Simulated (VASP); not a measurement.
# HgPd (Potarite) (P4/mmm) in VASP: further runs, part 2 of 2

VASP 6.6.1. Earlier steps stand in the parts before.

### Step 3. Single point, PBEsol

The input, INCAR:

```
PREC = Accurate
ENCUT = 520
EDIFF = 1E-6
ISMEAR = -1
SIGMA = 0.1
LREAL = False
LASPH = True
NELM = 60
ALGO = Normal
ISIF = 2
LWAVE = False
LCHARG = False
GGA = PS
NBANDS = 18
```

The input, KPOINTS:

```
regular mesh
0
Gamma
  10 10 10
```

The input, POSCAR:

```
HgPd
1.0
    3.0188280738      0.0000000000      0.0000000000
    0.0000000000      3.0188280738      0.0000000000
    0.0000000000      0.0000000000      3.7212357402
Hg Pd
1 1
Direct
    0.0000000000      0.0000000000      0.0000000000
    0.5000000000      0.5000000000      0.5000000000
```

Potentials or basis: VASP PAW PBE potentials, release 64 (Hg, Pd).

The run is started by

```bash
> cat potpaw_PBE.64/Hg/POTCAR potpaw_PBE.64/Pd/POTCAR > POTCAR
> mpirun -np 1 vasp_std > vasp.out
```

OUTCAR:

```text
PREC = Accurate
   ENCUT = 520
   EDIFF = 1E-6
   ISMEAR = -1
   LREAL = False
   LASPH = True
   NELM = 60
   ISIF = 2
   GGA = PS

 ion  position               nearest neighbor table
   1  0.000  0.000  0.000-   2 2.83   2 2.83   2 2.83   2 2.83   2 2.83   2 2.83   2 2.83   2 2.83

   2  0.500  0.500  0.500-   1 2.83   1 2.83   1 2.83   1 2.83   1 2.83   1 2.83   1 2.83   1 2.83

  LATTYP: Found a simple tetragonal cell.
 ALAT       =     3.0188280738
 C/A-ratio  =     1.2326756109

  Lattice vectors:

 A1 = (   3.0188280738,   0.0000000000,   0.0000000000)
 A2 = (   0.0000000000,   3.0188280738,   0.0000000000)
 A3 = (   0.0000000000,   0.0000000000,   3.7212357402)

Analysis of symmetry for initial positions (statically):
=====================================================================
 Subroutine PRICEL returns:
 Original cell was already a primitive cell.

 Routine SETGRP: Setting up the symmetry group for a
 simple tetragonal supercell.

 Subroutine GETGRP returns: Found 16 space group operations
[... 156 lines left out ...]

 Free energy of the ion-electron system (eV)
  ---------------------------------------------------
  ext. energy  EPLUGINS =         0.00000000
  ---------------------------------------------------
  free energy    TOTEN  =        -6.98862689 eV

  energy without entropy =       -6.96687415  energy(sigma->0) =       -6.97775052

 E-fermi :   6.7450     XC(G=0): -12.7295

 val. band max:        6.7358933989   @ k =   0.4000   0.4000   0.2000
 cond. band min:       6.7710748009   @ k =   0.5000   0.2000   0.3000
 fundamental gap:      0.0351814020
 Fermi energy:         6.7449824903

 k-point     1 :       0.0000    0.0000    0.0000
  band No.  band energies     occupation
      1      -3.0214      2.00000
      2      -1.8054      2.00000
      3      -1.4985      2.00000
      4      -0.1929      2.00000
      5      -0.1929      2.00000
      6       0.3152      2.00000
[... 481 lines left out ...]
      5      -0.1038      2.00000
      6       0.1109      2.00000
[... 10 lines left out ...]
     17      22.2683      0.00000
     18      23.2647      0.00000

 [... further k-points ...]
[... 5 lines left out ...]
  --------------------------------------------------------------------------------------
  -------------------------------------------------------------------------------------
  Total        0.2111765      0.2111765      0.2312349      0.0000000      0.0000000      0.0000000
  in kB        9.9768205      9.9768205     10.9244632      0.0000000      0.0000000      0.0000000
  external PRESSURE =      10.2927014 kB  Pullay stress =       0.0000000 kB

 VOLUME and BASIS-vectors are now :
 -----------------------------------------------------------------------------
  energy-cutoff  :      520.00
  volume of cell :       33.91
      direct lattice vectors                 reciprocal lattice vectors
     3.018828074  0.000000000  0.000000000     0.331254373  0.000000000  0.000000000
     0.000000000  3.018828074  0.000000000     0.000000000  0.331254373  0.000000000
     0.000000000  0.000000000  3.721235740     0.000000000  0.000000000  0.268727936

 POSITION                                       TOTAL-FORCE (eV/Angst)
 -----------------------------------------------------------------------------------
      0.00000      0.00000      0.00000         0.000000      0.000000      0.000000
      1.50941      1.50941      1.86062         0.000000      0.000000      0.000000
 -----------------------------------------------------------------------------------
    total drift:                                0.000000      0.000000     -0.000000

  FREE ENERGIE OF THE ION-ELECTRON SYSTEM (eV)
  ---------------------------------------------------
  free  energy   TOTEN  =        -6.9886268912 eV

  energy  without entropy=       -6.9668741529  energy(sigma->0) =       -6.97775052
```

OSZICAR:

```text
N       E                     dE             d eps       ncg     rms          rms(c)
DAV:   1     0.150003368165E+03    0.15000E+03   -0.11840E+04  4624   0.122E+03
DAV:   2    -0.437110388615E+01   -0.15437E+03   -0.14650E+03  4712   0.298E+02
DAV:   3    -0.736796417921E+01   -0.29969E+01   -0.29861E+01  5186   0.469E+01
DAV:   4    -0.738061387336E+01   -0.12650E-01   -0.12648E-01  5042   0.274E+00
DAV:   5    -0.738077635167E+01   -0.16248E-03   -0.16248E-03  4998   0.354E-01    0.986E+00
DAV:   6    -0.703653764508E+01    0.34424E+00   -0.59014E-01  4928   0.124E+01    0.746E+00
DAV:   7    -0.700030918293E+01    0.36228E-01   -0.20900E-01  4772   0.409E+00    0.290E+00
DAV:   8    -0.699050415971E+01    0.98050E-02   -0.43003E-02  4800   0.230E+00    0.131E+00
DAV:   9    -0.698864985163E+01    0.18543E-02   -0.84841E-03  4854   0.129E+00    0.153E-01
DAV:  10    -0.698862685922E+01    0.22992E-04   -0.24773E-04  4802   0.129E-01    0.591E-02
DAV:  11    -0.698862734891E+01   -0.48969E-06   -0.38634E-05  4898   0.599E-02    0.544E-03
DAV:  12    -0.698862689124E+01    0.45766E-06   -0.23567E-06  3698   0.215E-02
   1 F= -.69886269E+01 E0= -.69777505E+01  d E =-.217527E-01
```

Run time: 21 s. Hardware: 1 thread of Intel Xeon Platinum 8488C (Sapphire Rapids), shared host; peak memory 0.2 GiB.

Results:

```
Free energy            : -6.9886 eV
Pressure               : 1.0 GPa
Band gap on the k mesh : none (metal or under the smearing width)
```

Stress tensor (GPa, compression positive):
```
1.00 0.00 0.00
0.00 1.00 0.00
0.00 0.00 1.09
```

Levels at points of the mesh, in eV from the Fermi level:
```
           k point  band 9  band 10  band 11  band 12  band 13  band 14
(0.00, 0.00, 0.00)   -1.47    -1.47    -1.32     2.54     8.28     8.28
(0.50, 0.00, 0.00)   -3.44    -2.40    -1.92     0.28     9.83    10.11
(0.50, 0.50, 0.00)   -1.63    -0.77    -0.05    -0.05     3.25     6.43
(0.00, 0.00, 0.50)   -2.34    -2.34    -1.88    -1.49    12.92    12.92
(0.50, 0.00, 0.50)   -1.54    -1.46    -1.32    -0.86     2.00     4.49
(0.50, 0.50, 0.50)   -1.66    -0.77     1.63     5.46     5.46     6.43
```

Caveat: the PAW data sets were made with another functional, which shifts forces and pressure a little.
